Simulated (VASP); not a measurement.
# ScIr2 (Fd-3m) in VASP: a series of runs

The runs below take ScIr2 through single point, with r2SCAN.

All numbers are computed with VASP 6.6.1; they aren't measurements. Logs are shortened: lines on timing, memory, paths and dates and some standing lists are left out, and cuts for length are marked.

**1. The cell of the first run**

It takes space group Fd-3m (No. 227, cubic). The conventional cell has a = 7.359 Å, b = 7.359 Å, c = 7.359 Å, α = 90.00°, β = 90.00°, γ = 90.00°. Sc (site symmetry -43m) has 12 Ir at 3.05 Å and 4 Sc at 3.19 Å within 4.0 Å. Within 3.4 Å of Ir (site symmetry -3m) lie 6 Ir at 2.60 Å and 6 Sc at 3.05 Å.

**2. Single point, r2SCAN**

Contents of POSCAR:

```
ScIr2
1.0
    0.0000000000      3.6794682984      3.6794682984
    3.6794682984      0.0000000000      3.6794682984
    3.6794682984      3.6794682984      0.0000000000
Sc Ir
2 4
Direct
    0.5000000000      0.5000000000      0.5000000000
    0.7500000000      0.7500000000      0.7500000000
    0.1250000000      0.1250000000      0.1250000000
    0.6250000000      0.1250000000      0.1250000000
    0.1250000000      0.1250000000      0.6250000000
    0.1250000000      0.6250000000      0.1250000000
```

Contents of INCAR.step1:

```
SYSTEM = ScIr2
PREC     = Accurate       ! precision mode
ENCUT    = 620            ! plane-wave cutoff, eV
ISMEAR   = 0              ! smearing method
SIGMA    = 0.1            ! smearing width, eV
LREAL    = .False.        ! projectors in reciprocal space
LASPH    = .True.         ! aspherical terms in the spheres
NELM     = 120            ! most SCF steps
NBANDS   = 54             ! bands
GGA      = PE             ! functional
ALGO     = Normal         ! electronic algorithm
EDIFF    = 1E-5           ! SCF threshold, eV
LWAVE    = .True.         ! write WAVECAR
LCHARG   = .False.        ! write CHGCAR
GGA_COMPAT= .False.
```

Contents of INCAR.step2:

```
SYSTEM = ScIr2
PREC     = Accurate       ! precision mode
ENCUT    = 620            ! plane-wave cutoff, eV
EDIFF    = 1E-6           ! SCF threshold, eV
ISMEAR   = 0              ! smearing method
SIGMA    = 0.1            ! smearing width, eV
LREAL    = .False.        ! projectors in reciprocal space
LASPH    = .True.         ! aspherical terms in the spheres
NELM     = 120            ! most SCF steps
ALGO     = Normal         ! electronic algorithm
ISIF     = 2              ! what is computed and relaxed
LWAVE    = .False.        ! write WAVECAR
LCHARG   = .False.        ! write CHGCAR
METAGGA  = R2SCAN         ! meta-GGA
LMIXTAU  = .True.       
NBANDS   = 54             ! bands
ISTART   = 1            
GGA_COMPAT= .False.
```

Contents of KPOINTS:

```
Automatic mesh
0
Gamma
  8 8 8
  0 0 0
```

Potentials or basis: VASP PAW PBE potentials, release 64 (Sc_sv, Ir_sv_GW).

Launch:

```sh
> cat potpaw_PBE.64/Sc_sv/POTCAR potpaw_PBE.64/Ir_sv_GW/POTCAR > POTCAR
> cp INCAR.step1 INCAR
> mpirun -np 1 vasp_std > vasp.out
> cp INCAR.step2 INCAR
> mpirun -np 1 vasp_std > vasp.out
```

OUTCAR:

```text
SYSTEM = ScIr2
   PREC = Accurate
   ENCUT = 620
   EDIFF = 1E-6
   ISMEAR = 0
   LREAL = .False.
   LASPH = .True.
   NELM = 120
   ISIF = 2
   METAGGA = R2SCAN
   ISTART = 1

 ion  position               nearest neighbor table
   1  0.500  0.500  0.500-   3 3.05   5 3.05   3 3.05   5 3.05   4 3.05   6 3.05   4 3.05   6 3.05
                             6 3.05   3 3.05   5 3.05   4 3.05   2 3.19   2 3.19   2 3.19   2 3.19
   2  0.750  0.750  0.750-   4 3.05   6 3.05   4 3.05   6 3.05   3 3.05   5 3.05   3 3.05   5 3.05
                             3 3.05   5 3.05   4 3.05   6 3.05   1 3.19   1 3.19   1 3.19   1 3.19
   3  0.125  0.125  0.125-   4 2.60   5 2.60   6 2.60   5 2.60   6 2.60   4 2.60   1 3.05   2 3.05
                             1 3.05   2 3.05   1 3.05   2 3.05
   4  0.625  0.125  0.125-   3 2.60   5 2.60   6 2.60   3 2.60   5 2.60   6 2.60   2 3.05   2 3.05
                             1 3.05   1 3.05   2 3.05   1 3.05
   5  0.125  0.125  0.625-   3 2.60   3 2.60   4 2.60   6 2.60   6 2.60   4 2.60   1 3.05   2 3.05
                             1 3.05   2 3.05   1 3.05   2 3.05
   6  0.125  0.625  0.125-   3 2.60   5 2.60   3 2.60   4 2.60   5 2.60   4 2.60   2 3.05   2 3.05
                             1 3.05   1 3.05   1 3.05   2 3.05

  LATTYP: Found a face centered cubic cell.
 ALAT       =     7.3589365968

  Lattice vectors:

 A1 = (   0.0000000000,   3.6794682984,   3.6794682984)
 A2 = (   3.6794682984,   0.0000000000,   3.6794682984)
 A3 = (   3.6794682984,   3.6794682984,   0.0000000000)

Analysis of symmetry for initial positions (statically):
=====================================================================
 Subroutine PRICEL returns:
 Original cell was already a primitive cell.

 Routine SETGRP: Setting up the symmetry group for a
 face centered cubic supercell.

 Subroutine GETGRP returns: Found 48 space group operations
 (whereof 24 operations were pure point group operations)
 out of a pool of 48 trial point group operations.

The static configuration has the point symmetry T_d .
 The point group associated with its full space group is O_h .

Analysis of symmetry for dynamics (positions and initial velocities):
=====================================================================
 Subroutine PRICEL returns:
 Original cell was already a primitive cell.

 Routine SETGRP: Setting up the symmetry group for a
 face centered cubic supercell.

 Subroutine GETGRP returns: Found 48 space group operations
 (whereof 24 operations were pure point group operations)
 out of a pool of 48 trial point group operations.

[... 107 lines left out ...]
   ENCUT  =  620.0 eV  45.57 Ry    6.75 a.u.  10.56 10.56 10.56*2*pi/ulx,y,z
   NELM   =    120;   NELMIN=  2; NELMDL=  0     # of ELM steps
   EDIFF  = 0.1E-05   stopping-criterion for ELM
   LREAL  =      F    real-space projection
[... 7 lines left out ...]
   TEBEG  =    0.0;   TEEND  =   0.0 temperature during run
   PSTRESS=    0.0 pullay stress
   NELECT =      90.0000    total number of electrons
   NUPDOWN=      -1.0000    fix difference up-down
   EMIN   =  10.00;   EMAX   =-10.00  energy-range for DOS
   EFERMI =   0.00;   METHOD = LEGACY
   ISMEAR =     0;   SIGMA  =   0.10  broadening in eV -4-tet -1-fermi 0-gaus
   EFERMI_NEDOS =   21; number of points for ismear=-14 and -15
   IALGO  =     38    algorithm
   IMIX   =      4    mixing-type and parameters
     AMIX     =   0.40;   BMIX     =  1.00
     AMIX_MAG =   1.60;   BMIX_MAG =  1.00
  volume/ion in A,a.u.               =      16.60       112.05
  Fermi-wavevector in a.u.,A,eV,Ry     =   1.582562  2.990608 34.075805  2.504501
  Thomas-Fermi vector in A             =   2.682466
   LORBIT       =      0    0 simple, 1 ext, 2 COOP (PROOUT), +10 PAW based schemes
   METAGGA = R2SCAN    functional components
   LHFCALC =     F    Hartree Fock is set to
   AEXX    =    0.0000 exact exchange contribution
   IVDW    =     0    specifies the selected vdW correction
   LEPSILON=     F    determine dielectric tensor
   LRPA    =     F    only Hartree local field effects (RPA)
 non-spin polarized calculation
 Gauss-broadening in eV      SIGMA  =   0.10
  energy-cutoff  :      620.00
  volume of cell :       99.63
 maximum number of plane-waves:      3523
   NGX = 21   NGY = 21   NGZ = 21

 number of electron      90.0000000 magnetization

 Free energy of the ion-electron system (eV)
  ---------------------------------------------------
  ext. energy  EPLUGINS =         0.00000000
  ---------------------------------------------------
  free energy    TOTEN  =      -239.27209643 eV

  energy without entropy =     -239.25465259  energy(sigma->0) =     -239.26337451

 E-fermi :   8.9597     XC(G=0): -13.8426

 val. band max:        8.9535846379   @ k =   0.1250   0.1250   0.0000
 cond. band min:       8.9681006733   @ k =   0.2500   0.2500   0.0000
 fundamental gap:      0.0145160354
 Fermi energy:         8.9596655056

 k-point     1 :       0.0000    0.0000    0.0000
  band No.  band energies     occupation
      1     -85.3438      2.00000
      2     -85.2559      2.00000
      3     -85.2559      2.00000
      4     -85.2559      2.00000
      5     -42.9869      2.00000
      6     -42.9365      2.00000
[... 1357 lines left out ...]
     53      11.6271      0.00000
     54      11.8268      0.00000

 [... further k-points ...]

------------------------ aborting loop because EDIFF is reached ----------------------------------------

  FORCE on cell =-STRESS in cart. coord.  units (eV):
  Direction    XX          YY          ZZ          XY          YZ          ZX
  --------------------------------------------------------------------------------------
  -------------------------------------------------------------------------------------
  Total       -0.0714014     -0.0714014     -0.0714014      0.0000000     -0.0000000      0.0000000
  in kB       -1.1482381     -1.1482381     -1.1482381      0.0000000     -0.0000000      0.0000000
  external PRESSURE =      -1.1482381 kB  Pullay stress =       0.0000000 kB

 VOLUME and BASIS-vectors are now :
 -----------------------------------------------------------------------------
  energy-cutoff  :      620.00
  volume of cell :       99.63
      direct lattice vectors                 reciprocal lattice vectors
     0.000000000  3.679468298  3.679468298    -0.135889199  0.135889199  0.135889199
     3.679468298  0.000000000  3.679468298     0.135889199 -0.135889199  0.135889199
     3.679468298  3.679468298  0.000000000     0.135889199  0.135889199 -0.135889199

 POSITION                                       TOTAL-FORCE (eV/Angst)
 -----------------------------------------------------------------------------------
      3.67947      3.67947      3.67947        -0.000000     -0.000000     -0.000000
      5.51920      5.51920      5.51920         0.000000      0.000000      0.000000
      0.91987      0.91987      0.91987         0.000000      0.000000      0.000000
      0.91987      2.75960      2.75960         0.000000      0.000000      0.000000
      2.75960      2.75960      0.91987         0.000000      0.000000      0.000000
      2.75960      0.91987      2.75960         0.000000      0.000000      0.000000
 -----------------------------------------------------------------------------------
    total drift:                                0.000000      0.000000      0.000000

  FREE ENERGIE OF THE ION-ELECTRON SYSTEM (eV)
  ---------------------------------------------------
  free  energy   TOTEN  =      -239.2720964283 eV

  energy  without entropy=     -239.2546525922  energy(sigma->0) =     -239.26337451
```

OUTCAR.step1:

```text
SYSTEM = ScIr2
   PREC = Accurate
   ENCUT = 620
   ISMEAR = 0
   LREAL = .False.
   LASPH = .True.
[... 1612 lines left out ...]
      0.91987      2.75960      2.75960        -0.000000     -0.000000      0.000000
      2.75960      2.75960      0.91987        -0.000000     -0.000000      0.000000
      2.75960      0.91987      2.75960        -0.000000     -0.000000      0.000000
 -----------------------------------------------------------------------------------
    total drift:                                0.000000      0.000000      0.000000

  FREE ENERGIE OF THE ION-ELECTRON SYSTEM (eV)
  ---------------------------------------------------
  free  energy   TOTEN  =       -54.6203620275 eV

  energy  without entropy=      -54.6026694258  energy(sigma->0) =      -54.61151573
```

OSZICAR.step1:

```text
N       E                     dE             d eps       ncg     rms          rms(c)
DAV:   1     0.241261916453E+04    0.24126E+04   -0.52781E+04  3140   0.220E+03
DAV:   2     0.307498284826E+03   -0.21051E+04   -0.20614E+04  3594   0.759E+02
DAV:   3    -0.289145210531E+02   -0.33641E+03   -0.32034E+03  4734   0.324E+02
[... 13 lines left out ...]
DAV:  17    -0.546203844802E+02    0.10602E-03   -0.35986E-04  4626   0.120E-01    0.435E-02
DAV:  18    -0.546203620411E+02    0.22439E-04   -0.76871E-05  3904   0.690E-02    0.689E-03
DAV:  19    -0.546203824528E+02   -0.20412E-04   -0.91565E-05  4282   0.669E-02    0.667E-02
DAV:  20    -0.546203618357E+02    0.20617E-04   -0.66484E-05  3868   0.613E-02    0.503E-03
DAV:  21    -0.546203620275E+02   -0.19175E-06   -0.25958E-06  2040   0.119E-02
   1 F= -.54620362E+02 E0= -.54611516E+02  d E =-.176926E-01
```

Wall time 16 min (1 thread of Intel Xeon Platinum 8375C at 2.90GHz (Ice Lake), shared host); peak memory 0.4 GiB.

Results:

| Quantity | Value |
| --- | --- |
| Free energy | -239.2721 eV |
| Pressure | -0.1 GPa |
| Band gap on the k mesh | zero (bands 45 and 46 overlap by 0.66 eV) |

Levels at points of the mesh, in eV from the Fermi level:
```tsv
k point	band 41	band 42	band 43	band 44	band 45	band 46	band 47	band 48	band 49	band 50
(0.00, 0.00, 0.00)	-0.64	-0.64	-0.56	-0.56	-0.32	-0.32	-0.32	1.39	2.21	2.21
(0.50, 0.00, 0.00)	-0.84	-0.84	-0.79	-0.29	-0.29	0.94	0.94	1.12	1.15	1.15
(0.50, 0.50, 0.00)	-2.75	-2.75	-0.67	-0.67	-0.54	-0.54	0.54	0.54	2.04	2.04
```

Caveat: the PAW data sets were made with another functional, which shifts forces and pressure a little; spin-orbit coupling is left out, which moves the levels of the heavy elements.

(Part 1 of 2 ends here.)

The gap in the log of VASP goes by the Fermi energy; the results here count the filled bands.